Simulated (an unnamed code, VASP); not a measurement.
# Cross-check of InAs between VASP and the unnamed code, part 2 of 2

Aim: how closely do two programs agree when they are given the same cell, functional and k mesh?  The structure shown is the end of the VASP relaxation below.

VASP 6.6.1 and the unnamed code.

So far: The starting structure; VASP: relaxation, revPBE with D3(BJ).

**3. The unnamed code: single point, revPBE with D3(BJ)**

Level of this step: the unnamed code beside VASP: Kohn-Sham DFT, plane waves, revPBE with D3(BJ) (unnamed code).

The unnamed code runs on its default PAW (the set named soft_2) files.

The same cell, functional, mesh and smearing now go to the unnamed code, which takes its cutoff from its data sets.

Contents of input.yaml:

```yaml
crystal:
  lattice:
    - [8.55316363, 0.0, 0.0]
    - [-4.27658181, 7.40725698, 0.0]
    - [0.0, 0.0, 24.65346804]
  atoms:
    - { symbol: As, position: [0.5, 0.0, 0.31881924] }
    - { symbol: As, position: [0.5, 0.5, 0.31881924] }
    - { symbol: As, position: [0.0, 0.0, 0.31881924] }
    - { symbol: As, position: [0.0, 0.5, 0.31881924] }
    - { symbol: As, position: [0.66666667, 0.83333333, 0.47006919] }
    - { symbol: As, position: [0.66666667, 0.33333333, 0.47006919] }
    - { symbol: As, position: [0.16666667, 0.83333333, 0.47006919] }
    - { symbol: As, position: [0.16666667, 0.33333333, 0.47006919] }
    - { symbol: In, position: [0.16666667, 0.83333333, 0.3542282] }
    - { symbol: In, position: [0.16666667, 0.33333333, 0.3542282] }
    - { symbol: In, position: [0.66666667, 0.83333333, 0.3542282] }
    - { symbol: In, position: [0.66666667, 0.33333333, 0.3542282] }
    - { symbol: In, position: [0.33333333, 0.66666667, 0.50078766] }
    - { symbol: In, position: [0.33333333, 0.16666667, 0.50078766] }
    - { symbol: In, position: [0.83333333, 0.66666667, 0.50078766] }
    - { symbol: In, position: [0.83333333, 0.16666667, 0.50078766] }
hamiltonian:
  xc: revpbe
  pseudopotentials: { kind: paw }
  dispersion: d3bj
kpoints:
  mp_grid: { grid: [2, 2, 1] }
scf:
  occupations: { method: gaussian, width: 0.05 }
  n_extra_bands: 8
efield:
  axis: 3
  dipole_correction: true
  ramp_width: 0.04
output:
  forces: true
  eigenvalues: true
  write_density: true
  write_potential: true
  elf: true
  volumetric_format: npy
```

Started as:

```sh
> dft run input.yaml --threads 4 --pin off --max-ram 9216MiB --backend cpu --events-out ev --progress --plain --runs-dir out
```

Numbers of over 12 decimals in the logs are rounded to 6 here.

Log:

```text
scf.n_extra_bands = 8 over 112 filled bands (N_el = 224.0): the run solves 120 bands
Engine: dft, aarch64-unknown-linux-gnu
Pseudopotentials: kind: paw
Pseudopotential: As, paw, valence charge 15, recommended cutoff 420 eV (normal), As.paw
Pseudopotential: In, paw, valence charge 13, recommended cutoff 420 eV (normal), In.paw
Functional definition: revPBE
  parameter kappa = 1.245
  parameter beta = 0.066725
  exchange = pbe_x(kappa = kappa, mu = beta*pi^2/3)
  correlation = pbe_c(beta = beta)
Crystal: 16 atoms, lattice volume = 1561.932 Å³
Basis set: ecut = 420 eV, 30497 PW (Γ), exchange–correlation on 120×120×360 points (8 copies of the dense FFT grid, shifted against one another)
Bands: 120, of which v1, the nominal top of the filled ones, is band 112 counted from 1 (111 counted from 0)
Symmetry: 24 space group operations
Space group: P3m1 (ITA 156), of the structure as read, at distance tolerance 1.2e-4 Å
k-points: 2 of 4
Non-local potential: As, projectors of the file, l = 0: 2, l = 1: 2, l = 2: 3, l = 3: 1
Non-local potential: In, projectors of the file, l = 0: 2, l = 1: 2, l = 2: 2, l = 3: 2
PAW form: soft (Blöchl's): semilocal exchange-correlation on the pseudo side does not see the compensation charge
PAW frozen core: As, regenerated for the run's functional, and the local potential with it (the file was generated under x = pbe(κ = 0.804, μ = 0.219515), c = pbe(β = 0.066725))
PAW frozen core: In, regenerated for the run's functional, and the local potential with it (the file was generated under x = pbe(κ = 0.804, μ = 0.219515), c = pbe(β = 0.066725))
PAW one-centre angular grid: As, 590 points (default); XC on 64 Gauss nodes
PAW one-centre angular grid: In, 590 points (default); XC on 64 Gauss nodes
Initial density: superposition of atomic densities (neutral atoms: chi_scale 0, normalization atom), corrected by the library's trained network
Initial wavefunctions: pseudopotential atomic-orbital guess
Functional: x = revpbe(κ = 1.245, μ = 0.219515), c = pbe(β = 0.066725)
SCF iter   1: F=—  HF=-83718.199950 eV  |F-HF|=—  |Δ(HF+E_count)|=         —  Δρ=2.54e-3  dr2=1.24e0  ethr=1.77e-3  p=0.676 e·Å  D=7.83e-2 V/Å  ΔV_dip=-1.93 eV  dr2_dipole=3.47e-1  V_vac-E_F(+/−)=3.14/5.07 eV  ⟨swp⟩=6.0  Hψ=1004  notcnv=0
efield: sawtooth ramp at fractional position 0.8898 (placed from the atoms, in the widest stretch of the axis that holds none; the zero of the levels goes with the place), width 0.0400; the density the first Hamiltonian is built on has a dipole p = 0.676 e·Å; the dipole correction subtracts the counter field D = 7.83e-2 V/Å, which shifts the + side's vacuum level by -1.93 eV against the − side's; the planar-averaged density in the ramp window peaks in size at 7.8e-7 e/Å³
preconditioner: auto → Resta (q_TF=auto, 1.974 Å⁻¹)  ε∞=1.9  [insulator: Δε(μ)=0.358 eV  Ē_g=11.604 eV  σ=0.050 eV  W_gap=1.00  n_scr=200 (ndim 8)  ℏωp=11.3 eV  f_vac=0.670  D(μ)=0.00/eV (n_scr^D=0)  ε∞_Penn≈1.9  vacuum switching on, ρ_ref=9.8e-3 e/Å³]
SCF iter   2: F=—  HF=-83720.002418 eV  |F-HF|=—  |Δ(HF+E_count)|=    1.80e0  Δρ=1.52e-2  dr2=6.96e1  ethr=5.53e-4  p=1.341 e·Å  D=1.55e-1 V/Å  ΔV_dip=-3.83 eV  dr2_dipole=2.42e1  V_vac-E_F(+/−)=2.20/6.03 eV  ⟨swp⟩=3.0  Hψ=356  notcnv=0  defer=5  recentre
preconditioner: auto → LDOS  [insulator: Δε(μ)=0.086 eV  Ē_g=11.342 eV  σ=0.050 eV  W_gap=0.74  n_scr=200 (ndim 8)  ℏωp=11.3 eV  f_vac=0.671  D(μ)=29.87/eV (n_scr^D=176)  ε∞_Penn≈2.0  β→1.0]
SCF iter   3: F=—  HF=-83718.157655 eV  |F-HF|=—  |Δ(HF+E_count)|=    1.84e0  Δρ=2.10e-3  dr2=9.20e-1  ethr=5.53e-4  p=0.696 e·Å  D=8.07e-2 V/Å  ΔV_dip=-1.99 eV  dr2_dipole=2.58e-1  V_vac-E_F(+/−)=3.10/5.09 eV  ⟨swp⟩=3.0  Hψ=348  notcnv=0  defer=2
SCF iter   4: F=—  HF=-83718.097523 eV  |F-HF|=—  |Δ(HF+E_count)|=   6.01e-2  Δρ=1.64e-3  dr2=4.48e-1  ethr=4.11e-4  p=0.753 e·Å  D=8.72e-2 V/Å  ΔV_dip=-2.15 eV  dr2_dipole=1.15e-1  V_vac-E_F(+/−)=2.97/5.12 eV  ⟨swp⟩=2.0  Hψ=302  notcnv=0  defer=2
SCF iter   5: F=—  HF=-83718.072879 eV  |F-HF|=—  |Δ(HF+E_count)|=   2.46e-2  Δρ=1.48e-3  dr2=3.81e-1  ethr=2.00e-4  p=0.849 e·Å  D=9.84e-2 V/Å  ΔV_dip=-2.43 eV  dr2_dipole=9.44e-2  V_vac-E_F(+/−)=2.74/5.16 eV  ⟨swp⟩=2.5  Hψ=272  notcnv=0  defer=5
SCF iter   6: F=—  HF=-83718.061163 eV  |F-HF|=—  |Δ(HF+E_count)|=   1.17e-2  Δρ=7.10e-4  dr2=9.88e-2  ethr=1.70e-4  p=0.846 e·Å  D=9.80e-2 V/Å  ΔV_dip=-2.42 eV  dr2_dipole=2.69e-2  V_vac-E_F(+/−)=2.74/5.15 eV  ⟨swp⟩=2.5  Hψ=309  notcnv=0  defer=2
SCF iter   7: F=—  HF=-83718.060334 eV  |F-HF|=—  |Δ(HF+E_count)|=   8.29e-4  Δρ=4.24e-4  dr2=4.29e-2  ethr=4.41e-5  p=0.849 e·Å  D=9.83e-2 V/Å  ΔV_dip=-2.42 eV  dr2_dipole=1.32e-2  V_vac-E_F(+/−)=2.72/5.15 eV  ⟨swp⟩=1.0  Hψ=238  notcnv=0  defer=2
SCF iter   8: F=—  HF=-83718.059687 eV  |F-HF|=—  |Δ(HF+E_count)|=   6.47e-4  Δρ=2.54e-4  dr2=1.72e-2  ethr=1.91e-5  p=0.847 e·Å  D=9.82e-2 V/Å  ΔV_dip=-2.42 eV  dr2_dipole=5.60e-3  V_vac-E_F(+/−)=2.72/5.14 eV  ⟨swp⟩=1.0  Hψ=238  notcnv=0  defer=2
SCF iter   9: F=—  HF=-83718.058949 eV  |F-HF|=—  |Δ(HF+E_count)|=   7.37e-4  Δρ=1.10e-4  dr2=2.13e-3  ethr=7.70e-6  p=0.839 e·Å  D=9.72e-2 V/Å  ΔV_dip=-2.40 eV  dr2_dipole=7.37e-4  V_vac-E_F(+/−)=2.74/5.14 eV  ⟨swp⟩=1.0  Hψ=238  notcnv=0  defer=2
SCF iter  10: F=—  HF=-83718.058941 eV  |F-HF|=—  |Δ(HF+E_count)|=   8.41e-6  Δρ=1.28e-4  dr2=2.87e-3  ethr=9.52e-7  p=0.829 e·Å  D=9.60e-2 V/Å  ΔV_dip=-2.37 eV  dr2_dipole=6.37e-4  V_vac-E_F(+/−)=2.76/5.13 eV  ⟨swp⟩=2.0  Hψ=269  notcnv=0  defer=2
SCF iter  11: F=—  HF=-83718.058800 eV  |F-HF|=—  |Δ(HF+E_count)|=   1.41e-4  Δρ=2.38e-5  dr2=1.00e-4  ethr=9.52e-7  p=0.829 e·Å  D=9.61e-2 V/Å  ΔV_dip=-2.37 eV  dr2_dipole=2.33e-5  V_vac-E_F(+/−)=2.76/5.13 eV  ⟨swp⟩=1.0  Hψ=238  notcnv=0  defer=2
SCF iter  12: F=—  HF=-83718.058794 eV  |F-HF|=—  |Δ(HF+E_count)|=   6.16e-6  Δρ=3.83e-6  dr2=1.04e-6  ethr=4.49e-8  p=0.830 e·Å  D=9.61e-2 V/Å  ΔV_dip=-2.37 eV  dr2_dipole=1.05e-7  V_vac-E_F(+/−)=2.76/5.13 eV  ⟨swp⟩=2.0  Hψ=265  notcnv=0  defer=2
SCF iter  13: F=—  HF=-83718.058485 eV  |F-HF|=—  |Δ(HF+E_count)|=   3.09e-4  Δρ=1.60e-6  dr2=9.92e-8  ethr=4.46e-11  p=0.830 e·Å  D=9.61e-2 V/Å  ΔV_dip=-2.37 eV  dr2_dipole=1.87e-8  V_vac-E_F(+/−)=2.76/5.13 eV  ⟨swp⟩=12.0  Hψ=2023  notcnv=0
SCF iter  14: F=-83718.058485 eV  HF=-83718.058485 eV  |F-HF|=2.67e-8  |Δ(HF+E_count)|=   1.77e-8  Δρ=5.28e-7  dr2=3.59e-8  ethr=4.43e-11  p=0.830 e·Å  D=9.61e-2 V/Å  ΔV_dip=-2.37 eV  dr2_dipole=6.84e-9  V_vac-E_F(+/−)=2.76/5.13 eV  ⟨swp⟩=6.5  Hψ=1659  notcnv=0
SCF 1 converged in 14 iterations: F = -83718.058485 eV  dr2 = 3.59e-8
  greatest PAW one-centre occupation: 0.999 electrons in one spin orbital (limit 2), on the As atom at site 3 (counted from 0), in its partial waves of l = 2
WARN: The output density's exchange-correlation potential varies sharply where the density is thin. Do not read a vacuum level from v_tot or v_xc, or from such a field of the output density. On a cell that repeats whose density bears no net charge and no dipole along the vacuum's axis use v_es (v_loc + v_h of the components); under efield.dipole_correction with no amplitude use v_es + v_field, which holds any externa [...]
SCF converged after 14 iterations
Free energy (F): -83718.058485 eV
Harris-Foulkes:  -83718.058485 eV  (|F-HF|=2.67e-8)
Internal energy: -83718.042342 eV  (E = F + TS)
E sigma→0 (E₀):  -83718.050414 eV
Entropy (-TS):   -0.016143 eV (-1.009 meV/atom)
Fermi energy:    -0.469580 eV
Dipole field:    D = 0.096151 V/Å  (p = 0.829957 e·Å, saw-weighted, corrected)
Work function:   Φ+ = 2.7600 eV   Φ− = 5.1304 eV
Levels:          The Fermi level and band energies are counted from a zero that moves with the ramp; work functions are not
--- Per-component energies (eV) ---
  E_band       = -4429.868385
  E_kinetic    = 2761.347525
  E_local      = -182996.650596  (includes V_loc(G=0)·N_el)
  E_nonlocal   = -2441.011991
  E_hartree    = 90107.357887
  E_xc         = -2355.574526
  E_vxc        = -1418.680738  (∫ρ·V_xc dr)
  E_paw        = -47992.494756  (= ΣΔE_a)
  E_vpaw       = -549.676777  (= ΣTr[D̂ρ^β])
  E_aug_tail   = 0.000271  (compensation charges beyond the density's cutoff)
  E_efield     = 0.039901  (sawtooth field / dipole correction)
  E_vefield    = 0.084169  (∫n·V_field dr)
  E_ewald      = 59206.365489
  E_disp       = -6.461603  (pairwise vdW)
  E_core_change = -0.959942  (= ΣΔE_core)
  E_smearing   = -0.016143  (= −TS)
  E_closure    = 0.000000  (closes the sum)
  Σ components = -83718.058485   (vs F -83718.058485, Δ=0.00e0)
--- Forces (eV/Å), atoms counted from 1 ---
  atom   1  As     0.00000000     0.00000000     0.19341488
  atom   2  As     0.00000000     0.00000000     0.19341488
  atom   3  As     0.00000000     0.00000000     0.19341488
  atom   4  As     0.00000000     0.00000000     0.19341488
  atom   5  As     0.00000000    -0.00000000     0.02590961
  atom   6  As     0.00000000    -0.00000000     0.02590961
  atom   7  As     0.00000000    -0.00000000     0.02590961
  atom   8  As     0.00000000    -0.00000000     0.02590961
  atom   9  In    -0.00000000     0.00000000    -0.14796310
  atom  10  In    -0.00000000     0.00000000    -0.14796310
  atom  11  In    -0.00000000     0.00000000    -0.14796310
  atom  12  In    -0.00000000     0.00000000    -0.14796310
  atom  13  In     0.00000000     0.00000000    -0.07135377
  atom  14  In     0.00000000     0.00000000    -0.07135377
  atom  15  In    -0.00000000     0.00000000    -0.07135377
  atom  16  In    -0.00000000     0.00000000    -0.07135377
  max |Σ_I F_I| component: 3.05e-5 eV/Å
--- Band table (eV) ---
  k-point 0: bands = [... 108 lower, -1.5970, -1.5970, -0.5012, -0.5012, -0.4579, -0.2224, -0.2224, -0.2224, ... 4 higher]
  k-point 1: bands = [... 108 lower, -1.1948, -1.1948, -1.0545, -1.0545, -0.3280, -0.3280, -0.0018, -0.0018, ... 4 higher]
```

It took 10 s on 4 threads of Arm Neoverse V2, shared host; peak memory 2.4 GiB; 38 s of CPU time.

**4. Differences**

Known differences besides the PAW data sets themselves: the data sets hold 224 valence electrons in the unnamed code (default PAW (the set named soft_2) files) and 64 in VASP; the cutoff is 420 eV in the unnamed code and 400 eV in VASP (PREC = Normal, projectors in real space); the unnamed code makes its cores anew for this functional, VASP keeps those of its PBE data sets; VASP leaves aspherical gradient terms in its spheres out (LASPH is not set), the unnamed code keeps them. Total energies have different zeros and are not compared.

Forces on 10 of the 16 atoms, picked by the larger force of the two programs (eV/Å; atoms numbered as in POSCAR):

| atom | unnamed code x, y, z | VASP x, y, z |
| --- | --- | --- |
| As1 | 0.000, 0.000, 0.193 | 0.000, 0.000, 0.113 |
| As2 | 0.000, 0.000, 0.193 | 0.000, 0.000, 0.113 |
| As3 | 0.000, 0.000, 0.193 | 0.000, 0.000, 0.113 |
| As4 | 0.000, 0.000, 0.193 | 0.000, 0.000, 0.113 |
| In9 | 0.000, 0.000, -0.148 | 0.000, 0.000, -0.096 |
| In10 | 0.000, 0.000, -0.148 | 0.000, 0.000, -0.096 |
| In11 | 0.000, 0.000, -0.148 | 0.000, 0.000, -0.096 |
| In12 | 0.000, 0.000, -0.148 | 0.000, 0.000, -0.096 |
| In13 | 0.000, 0.000, -0.071 | 0.000, 0.000, -0.007 |
| In14 | 0.000, 0.000, -0.071 | 0.000, 0.000, -0.007 |

The forces differ by 35 meV/Å r.m.s., which is 81.3 % of the r.m.s. force of 0.04 eV/Å (both taken over all components, held atoms included).

**5. What moves the difference**

The difference is large enough to ask for its cause, so further runs change the set-up of one program at a time, as the table lists.

| run | r.m.s. force difference (meV/Å) |
| --- | --- |
| as above | 35 |
| cores kept as stored, as VASP does | 35 |
| unnamed code's larger PAW set (cutoff 620 eV) | 34 |
| norm-conserving potentials (cutoff 1143 eV) | 25 |

**6. Summary of results**

| Item | Value |
| --- | --- |
| r.m.s. force difference (single point, revPBE with D3(BJ)) | 35 meV/Å |

**Reading.** The r.m.s. force difference is 35 meV/Å (single point, revPBE with D3(BJ)), beyond the 12 meV/Å picked in this series as the mark of a large difference. For single point, revPBE with D3(BJ): no further run halves the r.m.s. force difference; only the unnamed code's side was varied, and the unnamed code's runs with other potentials lie closer to each other than to VASP, which for this quantity points to VASP's side; this was not tested here. How closely two codes agree says nothing of how well the functional describes the real material.

[Lines on the potential files, build, host, timing and source positions are cut from VASP's logs without a mark.]

[Logs are printed without paths, hosts, clocks, repeated set-up lines and the standing remarks that a program may print on its own settings, such as how far it seeks lower states.]

[Hosts, paths, dates, database ids (printed as entryN), source tags and the programs' standing remarks are cut or masked in the printed files.]
